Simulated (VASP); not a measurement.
# Pd8S8O31 (a cell with a defect) (V_O1) in VASP: single point with PBEsol

Aim: the single point of Pd8S8O31 (a cell with a defect) (V_O1) with PBEsol.

Program: VASP 6.6.1. These are calculated values, not measurements. Logs are shortened: lines on timing, memory, paths and dates and some standing lists are left out, and cuts for length are marked.

### Step 1. The cell of the first run

The cell holds a defect, 47 atoms: a = 9.663 Å, b = 9.355 Å, c = 9.505 Å, α = 61.64°, β = 72.90°, γ = 59.95°.

### Step 2. Single point, PBEsol

Contents of INCAR:

```
PREC = Accurate
ENCUT = 520
EDIFF = 1E-6
ISMEAR = -1
SIGMA = 0.01
LREAL = Auto
LASPH = T
NELM = 80
ALGO = Normal
ISIF = 2
LWAVE = F
LCHARG = F
GGA = PS
NBANDS = 186
NELECT = 312.0
```

Contents of KPOINTS:

```
Automatic mesh
0
Gamma
  1 1 1
```

Contents of POSCAR:

```
Pd8S8O31
1.0
   -1.4265771619      6.1280788389      7.3340361770
    5.8394509967      0.0000000000      7.3085953872
    7.2660281586      6.1280788389     -0.0254407899
Pd S O
8 8 31
Direct
   -0.0081854206      0.5009317550      0.2619301755
    0.0051701149      0.5003725932      0.7531515541
    0.4930977213      0.0049324093      0.2490842895
    0.5010765681     -0.0029986310      0.7462574392
   -0.0032949419      0.0031680497      0.2507987183
   -0.0015990713     -0.0017380057      0.7533128794
    0.5046167973      0.4953343937      0.2502496348
    0.5226332058      0.5088376816      0.7166906081
    0.1606372607      0.0874850204      0.4168241104
    0.1649024964      0.0854150460      0.9158814450
    0.6481622995      0.5782897985      0.4547508064
    0.6719584320      0.5830622850      0.9118889947
    0.3334024626      0.4237289289      0.0703315074
    0.3392301728      0.4118181253      0.5784403541
    0.8303431211      0.9163789654      0.0905327946
    0.8369636620      0.9128344048      0.5865044449
    0.1620150665      0.0473270506      0.2823839176
    0.1603702901      0.0494843481      0.7810716524
    0.6607328284      0.5021401624      0.3397878751
    0.6839922168      0.5396763092      0.7753372263
    0.0244480014      0.2581750219      0.4212576005
    0.0342332288      0.2601256830      0.9183732597
    0.5181823871      0.7685728785      0.4124402019
    0.5334701196      0.7547729856      0.9108454855
    0.3388467633      0.4701316962      0.1974534672
    0.3525716605      0.4578112813      0.7012609414
    0.8266592009      0.9633570521      0.2211857040
    0.8346076132      0.9508009200      0.7227498493
    0.4630989194      0.2421411611      0.0808635263
    0.4701762237      0.2380074938      0.5756104724
    0.9645120531      0.7408354502      0.0969598155
    0.9735968852      0.7407965862      0.5852964392
    0.1727078104      0.4249861870      0.0998269756
    0.1832468135      0.4032584920      0.6105633346
    0.6761746852      0.9084564017      0.1082962655
    0.6838556899      0.9027150856      0.6041102506
    0.3477043106      0.5556524962      0.4191008867
    0.3613307114      0.5514299037      0.9099037694
    0.8546434514      0.0580501966      0.4332821482
    0.8529068277      0.0550748143      0.9336036982
    0.3137153798      0.0997177411      0.3939950938
    0.3222218158      0.0883685565      0.8937193954
    0.8114100419      0.5726297719      0.4303962096
    0.8242621011      0.5952912919      0.8955217245
    0.1432888197      0.9443633244      0.0707109093
    0.1443896708      0.9429157002      0.5720031669
    0.6550408412      0.4408322377      0.0685561438
```

Potentials or basis: VASP PAW PBE potentials, release 64 (Pd, S, O).

The run is started by

```console
$ cat potpaw_PBE.64/Pd/POTCAR potpaw_PBE.64/S/POTCAR potpaw_PBE.64/O/POTCAR > POTCAR
$ mpirun -np 1 vasp_gam > vasp.out
```

OUTCAR:

```text
PREC = Accurate
   ENCUT = 520
   EDIFF = 1E-6
   ISMEAR = -1
   LREAL = Auto
   LASPH = T
   NELM = 80
   ISIF = 2
   GGA = PS
   NELECT = 312.0

 ion  position               nearest neighbor table
   1  0.992  0.501  0.262-  21 1.96  31 1.97  33 2.04  43 2.06   9 3.08  15 3.10
   2  0.005  0.500  0.753-  34 1.96  22 1.97  44 1.97  32 1.97  12 3.00  14 3.06  16 3.08  10 3.09

   3  0.493  0.005  0.249-  23 1.94  29 1.95  35 1.97  41 1.98   9 3.02  15 3.03
   4  0.501  0.997  0.746-  24 1.97  36 1.97  42 1.98  30 1.98  16 3.02  10 3.05  12 3.09  14 3.09

   5  0.997  0.003  0.251-  17 1.97  39 1.97  27 1.98  45 1.98  16 3.02  10 3.04  15 3.08   9 3.09

   6  0.998  0.998  0.753-  18 1.97  28 1.97  40 1.97  46 1.98   9 3.03  15 3.06  16 3.08  10 3.10

   7  0.505  0.495  0.250-  37 1.94  25 1.96  19 1.98  47 1.99  14 2.98  12 3.07
   8  0.523  0.509  0.717-  20 1.98  26 1.99  38 2.09  11 2.36
   9  0.161  0.087  0.417-  41 1.49  21 1.49  46 1.49  17 1.49   3 3.02   6 3.03   1 3.08   5 3.09

  10  0.165  0.085  0.916-  45 1.48  42 1.48  18 1.49  22 1.49   5 3.04   4 3.05   2 3.09   6 3.10

  11  0.648  0.578  0.455-  43 1.50  23 1.51  19 1.51   8 2.36
  12  0.672  0.583  0.912-  47 1.49  24 1.49  44 1.49  20 1.49   2 3.00   7 3.07   4 3.09
  13  0.333  0.424  0.070-  38 1.47  25 1.49  33 1.49  29 1.50
  14  0.339  0.412  0.578-  26 1.48  34 1.48  30 1.49  37 1.49   7 2.98   2 3.06   4 3.09
  15  0.830  0.916  0.091-  31 1.48  35 1.48  40 1.49  27 1.49   3 3.03   6 3.06   5 3.08   1 3.10

  16  0.837  0.913  0.587-  39 1.48  36 1.49  32 1.49  28 1.49   5 3.02   4 3.02   2 3.08   6 3.08

  17  0.162  0.047  0.282-   9 1.49   5 1.97
  18  0.160  0.049  0.781-  10 1.49   6 1.97
  19  0.661  0.502  0.340-  11 1.51   7 1.98
  20  0.684  0.540  0.775-  12 1.49   8 1.98
  21  0.024  0.258  0.421-   9 1.49   1 1.96
  22  0.034  0.260  0.918-  10 1.49   2 1.97
[... 23 lines left out ...]
  46  0.144  0.943  0.572-   9 1.49   6 1.98
  47  0.655  0.441  0.069-  12 1.49   7 1.99

  LATTYP: Found a base centered monoclinic cell.
 ALAT       =    14.5321453936
 B/A-ratio  =     0.8433825389
 C/A-ratio  =     0.6437406068
 COS(beta)  =    -0.6214716975

  Lattice vectors:

 A1 = (  -7.2660281586,   6.1280788389,   0.0254407898)
 A2 = (  -7.2660281586,  -6.1280788389,   0.0254407899)
 A3 = (   5.8394509967,   0.0000000000,   7.3085953872)

Analysis of symmetry for initial positions (statically):
=====================================================================
 Subroutine PRICEL returns:
 Original cell was already a primitive cell.

 Routine SETGRP: Setting up the symmetry group for a
 base centered monoclinic supercell.

 Subroutine GETGRP returns: Found  1 space group operations
 (whereof  1 operations were pure point group operations)
 out of a pool of  4 trial point group operations.

The static configuration has the point symmetry C_1 .

Analysis of symmetry for dynamics (positions and initial velocities):
=====================================================================
 Subroutine PRICEL returns:
 Original cell was already a primitive cell.

 Routine SETGRP: Setting up the symmetry group for a
 base centered monoclinic supercell.

 Subroutine GETGRP returns: Found  1 space group operations
 (whereof  1 operations were pure point group operations)
 out of a pool of  4 trial point group operations.

The dynamic configuration has the point symmetry C_1 .

 Subroutine INISYM returns: Found  1 space group operations
 (whereof  1 operations are pure point group operations),
 and found     1 'primitive' translations

----------------------------------------------------------------------------------------

                                     Primitive cell

  volume of cell :     652.6774

  direct lattice vectors                    reciprocal lattice vectors
    -1.426577162  6.128078839  7.334036177    -0.068621417  0.081591640  0.054827416
     5.839450997  0.000000000  7.308595387     0.069099151 -0.081591640  0.081616078
     7.266028159  6.128078839 -0.025440790     0.068621417  0.081591640 -0.054827416

  length of vectors
     9.663154728  9.354932094  9.505217656     0.119883861  0.134510492  0.119883861

  position of ions in fractional coordinates (direct lattice)
     0.991814579  0.500931755  0.261930175
     0.005170115  0.500372593  0.753151554
     0.493097721  0.004932409  0.249084289
     0.501076568  0.997001369  0.746257439
     0.996705058  0.003168050  0.250798718
     0.998400929  0.998261994  0.753312879
[... 39 lines left out ...]
     0.144389671  0.942915700  0.572003167
     0.655040841  0.440832238  0.068556144

  ion indices of the primitive-cell ions
   primitive index   ion index
                 1           1
                 2           2
                 3           3
                 4           4
                 5           5
                 6           6
[... 39 lines left out ...]
                46          46
                47          47

----------------------------------------------------------------------------------------

 KPOINTS: Automatic mesh

Automatic generation of k-mesh.
 Grid dimensions read from file:
 generate k-points for:    1    1    1

 Generating k-lattice:

  Cartesian coordinates                     Fractional coordinates (reciprocal lattice)
    -0.068621417  0.081591640  0.054827416     1.000000000  0.000000000  0.000000000
     0.069099151 -0.081591640  0.081616078     0.000000000  1.000000000 -0.000000000
     0.068621417  0.081591640 -0.054827416    -0.000000000 -0.000000000  1.000000000

  Length of vectors
     0.119883861  0.134510492  0.119883861

  Shift w.r.t. Gamma in fractional coordinates (k-lattice)
     0.000000000  0.000000000  0.000000000

 Subroutine IBZKPT returns following result:
 ===========================================

 Found      1 irreducible k-points:

 Following reciprocal coordinates:
            Coordinates               Weight
  0.000000  0.000000  0.000000      1.000000
   k-points           NKPTS =      1   k-points in BZ     NKDIM =      1   number of bands    NBANDS=    186
   number of dos      NEDOS =    301   number of ions     NIONS =     47
   total plane-waves  NPLWV = 362880
   dimension x,y,z NGX =    72 NGY =   70 NGZ =   72
   dimension x,y,z NGXF=   144 NGYF=  140 NGZF=  144
   ions per type =               8   8  31
   NGX,Y,Z   is equivalent  to a cutoff of  12.39, 12.44, 12.59 a.u.
   NGXF,Y,Z  is equivalent  to a cutoff of  24.77, 24.88, 25.19 a.u.
 SYSTEM =  unknown system
   PREC   = accura    normal or accurate (medium, high low for compatibility)
   ISTART =      0    job   : 0-new  1-cont  2-samecut
   ICHARG =      2    charge: 1-file 2-atom 10-const
   ISPIN  =      1    spin polarized calculation?
   LNONCOLLINEAR =      F non collinear calculations
   LSORBIT =      F    spin-orbit coupling
   LASPH  =      T    aspherical Exc in radial PAW
   ENCUT  =  520.0 eV  38.22 Ry    6.18 a.u.  17.97 17.39 17.67*2*pi/ulx,y,z
   NELM   =     80;   NELMIN=  2; NELMDL= -5     # of ELM steps
   EDIFF  = 0.1E-05   stopping-criterion for ELM
   LREAL  =      T    real-space projection
   EDIFFG = 0.1E-04   stopping-criterion for IOM
   NSW    =      0    number of steps for IOM
   IBRION =     -1    ionic relax: 0-MD 1-quasi-New 2-CG
   NFREE  =      0    steps in history (QN), initial steepest desc. (CG)
   ISIF   =      2    stress and relaxation
   ISYM   =      2    0-nonsym 1-usesym 2-fastsym
   POTIM  = 0.5000    time-step for ionic-motion
   TEBEG  =    0.0;   TEEND  =   0.0 temperature during run
   PSTRESS=    0.0 pullay stress
   NELECT =     312.0000    total number of electrons
   NUPDOWN=      -1.0000    fix difference up-down
   EMIN   =  10.00;   EMAX   =-10.00  energy-range for DOS
   EFERMI =   0.00;   METHOD = LEGACY
   ISMEAR =    -1;   SIGMA  =   0.01  broadening in eV -4-tet -1-fermi 0-gaus
   EFERMI_NEDOS =   21; number of points for ismear=-14 and -15
   IALGO  =     38    algorithm
   IMIX   =      4    mixing-type and parameters
     AMIX     =   0.40;   BMIX     =  1.00
     AMIX_MAG =   1.60;   BMIX_MAG =  1.00
  volume/ion in A,a.u.               =      13.89        93.71
  Fermi-wavevector in a.u.,A,eV,Ry     =   1.280050  2.418943 22.293517  1.638527
  Thomas-Fermi vector in A             =   2.412500
   LORBIT       =      0    0 simple, 1 ext, 2 COOP (PROOUT), +10 PAW based schemes
   GGA     = PS    functional components
   LHFCALC =     F    Hartree Fock is set to
   AEXX    =    0.0000 exact exchange contribution
   IVDW    =     0    specifies the selected vdW correction
   LEPSILON=     F    determine dielectric tensor
   LRPA    =     F    only Hartree local field effects (RPA)
 non-spin polarized calculation
  energy-cutoff  :      520.00
  volume of cell :      652.68
 maximum number of plane-waves:      8788
 NGX is ok and might be reduce to    70
   NGX = 35   NGY = 35   NGZ = 35

 number of electron     311.9999994 magnetization

 Free energy of the ion-electron system (eV)
  ---------------------------------------------------
  ext. energy  EPLUGINS =         0.00000000
  ---------------------------------------------------
  free energy    TOTEN  =      -294.49175473 eV

  energy without entropy =     -294.47286090  energy(sigma->0) =     -294.48230782

 E-fermi :   1.9724     XC(G=0):  -9.4907

 val. band max:        1.9572578689   @ k =   0.0000   0.0000   0.0000
 cond. band min:       1.9875021966   @ k =   0.0000   0.0000   0.0000
 fundamental gap:      0.0302443277
 Fermi energy:         1.9723801665

 k-point     1 :       0.0000    0.0000    0.0000
  band No.  band energies     occupation
      1     -22.5780      2.00000
      2     -22.5034      2.00000
      3     -22.4420      2.00000
      4     -22.4143      2.00000
      5     -22.3914      2.00000
      6     -22.3747      2.00000
[... 160 lines left out ...]
    167       7.8193      0.00000
    168       7.9071      0.00000
 [bands above 168 left out]

------------------------ aborting loop because EDIFF is reached ----------------------------------------

  FORCE on cell =-STRESS in cart. coord.  units (eV):
  Direction    XX          YY          ZZ          XY          YZ          ZX
  --------------------------------------------------------------------------------------
  -------------------------------------------------------------------------------------
  Total       -6.8015186     -5.7543530     -9.5450599     -1.2457020      0.0497400      4.8973707
  in kB      -16.6962097    -14.1256519    -23.4309910     -3.0579204      0.1221007     12.0219516
  external PRESSURE =     -18.0842842 kB  Pullay stress =       0.0000000 kB

 VOLUME and BASIS-vectors are now :
 -----------------------------------------------------------------------------
  energy-cutoff  :      520.00
  volume of cell :      652.68
      direct lattice vectors                 reciprocal lattice vectors
    -1.426577162  6.128078839  7.334036177    -0.068621417  0.081591640  0.054827416
     5.839450997  0.000000000  7.308595387     0.069099151 -0.081591640  0.081616078
     7.266028159  6.128078839 -0.025440790     0.068621417  0.081591640 -0.054827416

 POSITION                                       TOTAL-FORCE (eV/Angst)
 -----------------------------------------------------------------------------------
      3.41346      7.68305     10.92845         0.024100     -0.006497     -0.004296
      8.38695      4.64705      3.67578         0.004822      0.018631      0.020658
      1.13521      4.54815      3.64611         0.001113      0.006591     -0.001272
     10.52944      7.64376     10.94261         0.007003     -0.009805      0.004191
      0.41893      7.64480      7.32664        -0.006245     -0.003078     -0.003481
      9.87860     10.73464     14.59904         0.003011      0.004616     -0.008618
[... 39 lines left out ...]
      9.45632      4.39011      7.93580        -0.204112      0.188874     -0.145542
      2.13788      4.43426      8.02421        -0.190447      0.185164     -0.140699
 -----------------------------------------------------------------------------------
    total drift:                               -0.005554     -0.022815      0.006977

  FREE ENERGIE OF THE ION-ELECTRON SYSTEM (eV)
  ---------------------------------------------------
  free  energy   TOTEN  =      -294.4917547347 eV

  energy  without entropy=     -294.4728609010  energy(sigma->0) =     -294.48230782
```

It took 4.4 min on 1 thread of AMD EPYC 7R13 (Zen 3), shared host; peak memory 0.67 GiB.

What came out:

```
Free energy   : -294.4918 eV
Largest force : 0.331 eV/Å
```

Forces in eV/Å, atoms in the order of the input:
```
Pd   0.024 -0.006 -0.004
Pd   0.005  0.019  0.021
Pd   0.001  0.007 -0.001
Pd   0.007 -0.010  0.004
Pd  -0.006 -0.003 -0.003
Pd   0.003  0.005 -0.009
Pd  -0.048 -0.002  0.053
Pd  -0.114  0.029 -0.003
S   -0.005 -0.011 -0.003
S   -0.001 -0.005  0.000
S    0.027  0.101 -0.145
S    0.019  0.011 -0.016
S    0.003  0.017  0.026
S   -0.006  0.001  0.002
S    0.009  0.006 -0.003
S   -0.002  0.005  0.001
O   -0.227 -0.006  0.144
O   -0.224 -0.022  0.138
O   -0.212  0.070  0.062
O   -0.234  0.005  0.102
O    0.216  0.002 -0.140
O    0.232  0.002 -0.131
O    0.168 -0.046 -0.113
O    0.228 -0.019 -0.153
O    0.207 -0.038 -0.107
O    0.221  0.029 -0.117
O    0.234 -0.002 -0.136
O    0.234  0.007 -0.136
O   -0.225  0.000  0.124
O   -0.234  0.011  0.135
O   -0.216  0.011  0.136
O   -0.234  0.009  0.140
O   -0.155 -0.197 -0.154
O   -0.192 -0.162 -0.153
O   -0.215 -0.164 -0.176
O   -0.211 -0.182 -0.155
O    0.226 -0.213  0.117
O    0.128 -0.189  0.150
O    0.209 -0.178  0.152
O    0.195 -0.191  0.151
O    0.209  0.174  0.172
O    0.194  0.188  0.148
O    0.135  0.192  0.165
O    0.225  0.185  0.156
O   -0.201  0.186 -0.154
O   -0.204  0.189 -0.146
O   -0.190  0.185 -0.141
```

Caveat: the k points lie up to 0.85 Å⁻¹ apart; the cell carries a net charge on a neutralising background, which shifts energy and pressure; the cell is charged against a uniform background, so pressure and absolute levels hang on convention; the PAW data sets were made with another functional, which shifts forces and pressure a little.
